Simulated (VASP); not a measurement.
# CaC2 (R-3m) in VASP: vibrations by perturbation theory with PBEsol

Aim: the vibrations by perturbation theory of CaC2 with PBEsol.

Program: VASP 6.6.1. These are calculated values, not measurements. Logs are shortened: lines on timing, memory, paths and dates and some standing lists are left out, and cuts for length are marked.

## (1) The cell of the first run

It takes space group R-3m (No. 166, trigonal). The conventional cell has a = 3.519 Å, b = 3.519 Å, c = 9.636 Å, α = 90.00°, β = 90.00°, γ = 120.00°. Ca (site symmetry -3m) has 12 C at 2.26 to 3.01 Å within 3.1 Å. Within 1.6 Å of C (site symmetry 3m) lie 1 C at 1.23 Å.

## (2) Vibrations by perturbation theory, PBEsol

File INCAR:

```
PREC = Accurate
ENCUT = 520
EDIFF = 1E-8
ISMEAR = 0
SIGMA = 0.01
LREAL = False
LASPH = True
NELM = 100
ALGO = Normal
ISIF = 2
LWAVE = False
LCHARG = False
GGA = PS
NBANDS = 16
IBRION = 8
NSW = 1
LEPSILON = True
```

File KPOINTS:

```
Automatic mesh
0
Gamma
  9 9 9
```

File POSCAR:

```
CaC2
1.0
    1.7593758394      1.0157761145      3.2121214030
   -1.7593758394      1.0157761145      3.2121214030
    0.0000000000     -2.0315522290      3.2121214030
Ca C
1 2
Direct
    0.0000000000      0.0000000000      0.0000000000
    0.5637460565      0.5637460565      0.5637460565
    0.4362539435      0.4362539435      0.4362539435
```

Potentials or basis: VASP PAW PBE potentials, release 64 (Ca_sv, C).

Launch:

```console
> cat potpaw_PBE.64/Ca_sv/POTCAR potpaw_PBE.64/C/POTCAR > POTCAR
> mpirun -np 1 vasp_std > vasp.out
```

OUTCAR:

```text
PREC = Accurate
   ENCUT = 520
   EDIFF = 1E-8
   ISMEAR = 0
   LREAL = False
   LASPH = True
   NELM = 100
   ISIF = 2
   GGA = PS
   IBRION = 8
   NSW = 1
   LEPSILON = True

 ion  position               nearest neighbor table
   1  0.000  0.000  0.000-   2 2.26   2 2.26   3 2.26   3 2.26   2 2.26   3 2.26
   2  0.564  0.564  0.564-   3 1.23   1 2.26   1 2.26   1 2.26
   3  0.436  0.436  0.436-   2 1.23   1 2.26   1 2.26   1 2.26

  LATTYP: Found a trigonal (rhomboedric) cell.
 ALAT       =     3.8006484140
 COS(alpha) =     0.5714200492

  Lattice vectors:

 A1 = (   1.7593758394,   1.0157761145,   3.2121214030)
 A2 = (  -1.7593758394,   1.0157761145,   3.2121214030)
 A3 = (   0.0000000000,  -2.0315522290,   3.2121214030)

Analysis of symmetry for initial positions (statically):
=====================================================================
 Subroutine PRICEL returns:
 Original cell was already a primitive cell.

 Routine SETGRP: Setting up the symmetry group for a
 trigonal (rhombohedral) supercell.

 Subroutine GETGRP returns: Found 12 space group operations
 (whereof 12 operations were pure point group operations)
 out of a pool of 12 trial point group operations.

The static configuration has the point symmetry D_3d.

Analysis of symmetry for dynamics (positions and initial velocities):
=====================================================================
 Subroutine PRICEL returns:
 Original cell was already a primitive cell.

 Routine SETGRP: Setting up the symmetry group for a
 trigonal (rhombohedral) supercell.

 Subroutine GETGRP returns: Found 12 space group operations
 (whereof 12 operations were pure point group operations)
 out of a pool of 12 trial point group operations.

The dynamic configuration has the point symmetry D_3d.

 Subroutine INISYM returns: Found 12 space group operations
 (whereof 12 operations are pure point group operations),
 and found     1 'primitive' translations

----------------------------------------------------------------------------------------

                                     Primitive cell

  volume of cell :      34.4429

  direct lattice vectors                    reciprocal lattice vectors
     1.759375839  1.015776114  3.212121403     0.284191694  0.164078151  0.103773579
    -1.759375839  1.015776114  3.212121403    -0.284191694  0.164078151  0.103773579
     0.000000000 -2.031552229  3.212121403     0.000000000 -0.328156302  0.103773579

  length of vectors
     3.800648414  3.800648414  3.800648414     0.344173669  0.344173669  0.344173669

  position of ions in fractional coordinates (direct lattice)
     0.000000000  0.000000000  0.000000000
     0.563746057  0.563746057  0.563746057
     0.436253943  0.436253943  0.436253943

  ion indices of the primitive-cell ions
   primitive index   ion index
                 1           1
                 2           2
                 3           3

----------------------------------------------------------------------------------------

 KPOINTS: Automatic mesh

Automatic generation of k-mesh.
 Grid dimensions read from file:
 generate k-points for:    9    9    9

 Generating k-lattice:

  Cartesian coordinates                     Fractional coordinates (reciprocal lattice)
     0.031576855  0.018230906  0.011530398     0.111111111  0.000000000 -0.000000000
    -0.031576855  0.018230906  0.011530398     0.000000000  0.111111111 -0.000000000
     0.000000000 -0.036461811  0.011530398    -0.000000000 -0.000000000  0.111111111

  Length of vectors
     0.038241519  0.038241519  0.038241519

  Shift w.r.t. Gamma in fractional coordinates (k-lattice)
     0.000000000  0.000000000  0.000000000

 Subroutine IBZKPT returns following result:
 ===========================================

[... 588 lines left out ...]
           0.000000     5.471769     0.000000
           0.000000     0.000000     7.703711
 ------------------------------------------------------

 Free energy of the ion-electron system (eV)
  ---------------------------------------------------
  ---------------------------------------------------
  free energy    TOTEN  =        -0.40323257 eV

  energy without entropy =       -0.40323257

------------------------ aborting loop because EDIFF is reached ----------------------------------------

--------------------------------------- Ionic step        2  -------------------------------------------

------------------------ aborting loop because EDIFF is reached ----------------------------------------

--------------------------------------- Ionic step        3  -------------------------------------------

------------------------ aborting loop because EDIFF is reached ----------------------------------------

 PIEZOELECTRIC TENSOR FIELD DIRECTION 3  (e Angst)
 -----------------------------------------------------------------------------
     0.00034  0.00000 -0.00000           (  0.00002  0.00000 -0.00000)
     0.00000  0.00034 -0.00000           (  0.00000  0.00002  0.00000)
     0.00000  0.00000 -0.00015           ( -0.00000  0.00000  0.00002)

 PIEZOELECTRIC TENSOR FIELD DIRECTION 3  (C/m^2)
 -----------------------------------------------------------------------------
     0.00016  0.00000 -0.00000
     0.00000  0.00016 -0.00000
     0.00000  0.00000 -0.00007

--------------------------------------- Ionic step        4  -------------------------------------------

------------------------ aborting loop because EDIFF is reached ----------------------------------------

[... ionic steps 5 to 5 ...]

--------------------------------------- Ionic step        6  -------------------------------------------

------------------------ aborting loop because EDIFF is reached ----------------------------------------

--------------------------------------- Ionic step        7  -------------------------------------------

------------------------ aborting loop because EDIFF is reached ----------------------------------------

[... ionic steps 8 to 8 ...]

--------------------------------------- Ionic step        9  -------------------------------------------

 Free energy of the ion-electron system (eV)
  ---------------------------------------------------
  ---------------------------------------------------
  free energy    TOTEN  =        -0.14333051 eV

  energy without entropy =       -0.14333051

------------------------ aborting loop because EDIFF is reached ----------------------------------------

 INTERNAL STRAIN TENSOR  FOR ION    2  DIRECTION 3   (eV/Angst):
 -----------------------------------------------------------------------------
    10.17898  0.00000 -0.00000
     0.00000 10.17898 -0.00000
     0.00000 -0.00000*********

 MACROSCOPIC STATIC DIELECTRIC TENSOR (including local field effects in DFT)
 ------------------------------------------------------
           4.998656     0.000000     0.000000
           0.000000     4.998656     0.000000
           0.000000     0.000000     6.489091
 ------------------------------------------------------

 PIEZOELECTRIC TENSOR (including local field effects)  for field in x, y, z        (e  Angst)
          XX          YY          ZZ          XY          YZ          ZX
  --------------------------------------------------------------------------------
  x     0.00000     0.00000     0.00000     0.00000     0.00000     0.00000
  y     0.00000     0.00000     0.00000     0.00000     0.00000     0.00000
  z     0.00000     0.00000     0.00000     0.00000     0.00000     0.00000

 PIEZOELECTRIC TENSOR (including local field effects)  for field in x, y, z        (C/m^2)
          XX          YY          ZZ          XY          YZ          ZX
  --------------------------------------------------------------------------------
  x     0.00000     0.00000     0.00000     0.00000     0.00000     0.00000
  y     0.00000     0.00000     0.00000     0.00000     0.00000     0.00000
  z     0.00000     0.00000     0.00000     0.00000     0.00000     0.00000

 BORN EFFECTIVE CHARGES (including local field effects) (in |e|, cummulative output)
 ---------------------------------------------------------------------------------
 ion    1
    1     2.41886     0.00000     0.00000
    2     0.00000     2.41886    -0.00000
    3     0.00000     0.00000     2.15149
 ion    2
    1    -1.20943     0.00000     0.00000
    2     0.00000    -1.20943     0.00000
    3    -0.00000    -0.00000    -1.07575
 ion    3
    1    -1.20943     0.00000     0.00000
    2     0.00000    -1.20943     0.00000
    3    -0.00000    -0.00000    -1.07575

 INTERNAL STRAIN TENSOR FOR ION    3 for displacements in x,y,z  (eV/Angst):
          X           Y           Z          XY          YZ          ZX
  --------------------------------------------------------------------------------
  x     0.00000     0.00000     0.00000     8.06270     0.00000   -12.38213
  y     8.06270    -8.06270     0.00000     0.00000   -13.10032     0.00000
  z   -10.17898   -10.17898   109.09499     0.00000     0.00000    -0.00000

 SECOND DERIVATIVES (NOT SYMMETRIZED)
 ------------------------------------
               1X          1Y          1Z          2X          2Y          2Z          3X          3Y          3Z
  1X   -15.439823    0.000000   -0.000000    7.719911    0.000000    0.000000    7.719911    0.000000    0.000000
  1Y     0.000000  -15.439823    0.000000    0.000000    7.719911   -0.000000    0.000000    7.719911   -0.000000
  1Z     0.000000    0.000000   -5.606802    0.000000    0.000000    2.803401    0.000000    0.000000    2.803401
  2X     7.718902    0.000000    0.000000   -8.316857    0.000000    0.000000    0.597956    0.000000    0.000000
  2Y     0.000000    7.718902   -0.000000    0.000000   -8.316857    0.000000   -0.000000    0.597956   -0.000000
  2Z     0.000000   -0.000000    2.796841    0.000000    0.000000  -93.151281    0.000000    0.000000   90.354441
  3X     7.718902    0.000000    0.000000    0.597956    0.000000    0.000000   -8.316857    0.000000    0.000000
  3Y     0.000000    7.718902   -0.000000   -0.000000    0.597956   -0.000000    0.000000   -8.316857    0.000000
  3Z     0.000000   -0.000000    2.796841    0.000000    0.000000   90.354441    0.000000    0.000000  -93.151281

 Eigenvectors and eigenvalues of the dynamical matrix
 ----------------------------------------------------

   1 f  =   61.106294 THz   383.942170 2PiTHz 2038.286577 cm-1   252.715213 meV
             X         Y         Z           dx          dy          dz
      0.000000  0.000000  0.000000     0.000000   -0.000000    0.000000
      0.000000  0.000000  5.432462     0.000000   -0.000000   -0.707107
      0.000000  0.000000  4.203902    -0.000000    0.000000    0.707107
[... 43 lines left out ...]
   9 f/i=    0.005414 THz     0.034017 2PiTHz    0.180592 cm-1     0.022391 meV
             X         Y         Z           dx          dy          dz
      0.000000  0.000000  0.000000     0.000000    0.000000    0.790375
      0.000000  0.000000  5.432462     0.000000    0.000000    0.433190
      0.000000  0.000000  4.203902     0.000000    0.000000    0.433190

--------------------------------------------------------------------------------------------------------

 MACROSCOPIC STATIC DIELECTRIC TENSOR IONIC CONTRIBUTION
 ------------------------------------------------------
           1.990965    -0.000000     0.000000
          -0.000000     1.990965    -0.000000
           0.000000    -0.000000     4.340792
 ------------------------------------------------------

 ELASTIC MODULI CONTR FROM IONIC RELAXATION (kBar)
 Direction    XX          YY          ZZ          XY          YZ          ZX
 --------------------------------------------------------------------------------
 XX        -730.9348    625.8766    562.9895      0.0000   1102.2772     -0.0000
 YY         625.8766   -730.9348    562.9895     -0.0000  -1102.2772      0.0000
 ZZ         562.9895    562.9895  -6033.9371      0.0000      0.0000     -0.0000
 XY           0.0000     -0.0000      0.0000   -678.4057     -0.0000   1041.8476
 YZ        1102.2772  -1102.2772      0.0000     -0.0000  -1790.9858      0.0000
 ZX          -0.0000      0.0000     -0.0000   1041.8476      0.0000  -1599.9960
 --------------------------------------------------------------------------------

 PIEZOELECTRIC TENSOR IONIC CONTR  for field in x, y, z        (C/m^2)
          XX          YY          ZZ          XY          YZ          ZX
  --------------------------------------------------------------------------------
  x    -0.00000     0.00000     0.00000     0.00000     0.00000    -0.00000
  y    -0.00000     0.00000    -0.00000    -0.00000     0.00000     0.00000
  z     0.00000    -0.00000     0.00000    -0.00000    -0.00000     0.00000
```

Run time: 18 min. Hardware: 1 thread of Intel Xeon 6975P-C (Granite Rapids), shared host; peak memory 0.54 GiB.

What came out:

- Electronic dielectric tensor (diagonal): 5.00, 5.00, 6.49
- Born charges (mean of the diagonal): Ca +2.33; C -1.16 e
- Highest phonon frequency at Γ: 2038 cm⁻¹

Phonon frequencies in cm⁻¹ (negative: imaginary):
| q point | frequencies |
| --- | --- |
| (0.000, 0.000, 0.000) | 0 0 0 318 449 449 529 529 2038 |

Electronic dielectric tensor:
```
5.00 0.00 0.00
0.00 5.00 0.00
0.00 0.00 6.49
```

Born effective charge tensors (e):
atom 1, Ca
```
2.42 0.00 0.00
0.00 2.42 0.00
0.00 0.00 2.15
```
atom 2, C
```
-1.21  0.00  0.00
 0.00 -1.21  0.00
 0.00  0.00 -1.08
```
atom 3, C
```
-1.21  0.00  0.00
 0.00 -1.21  0.00
 0.00  0.00 -1.08
```

Caveat: the cell stands under pressure or tension, which shifts response properties.
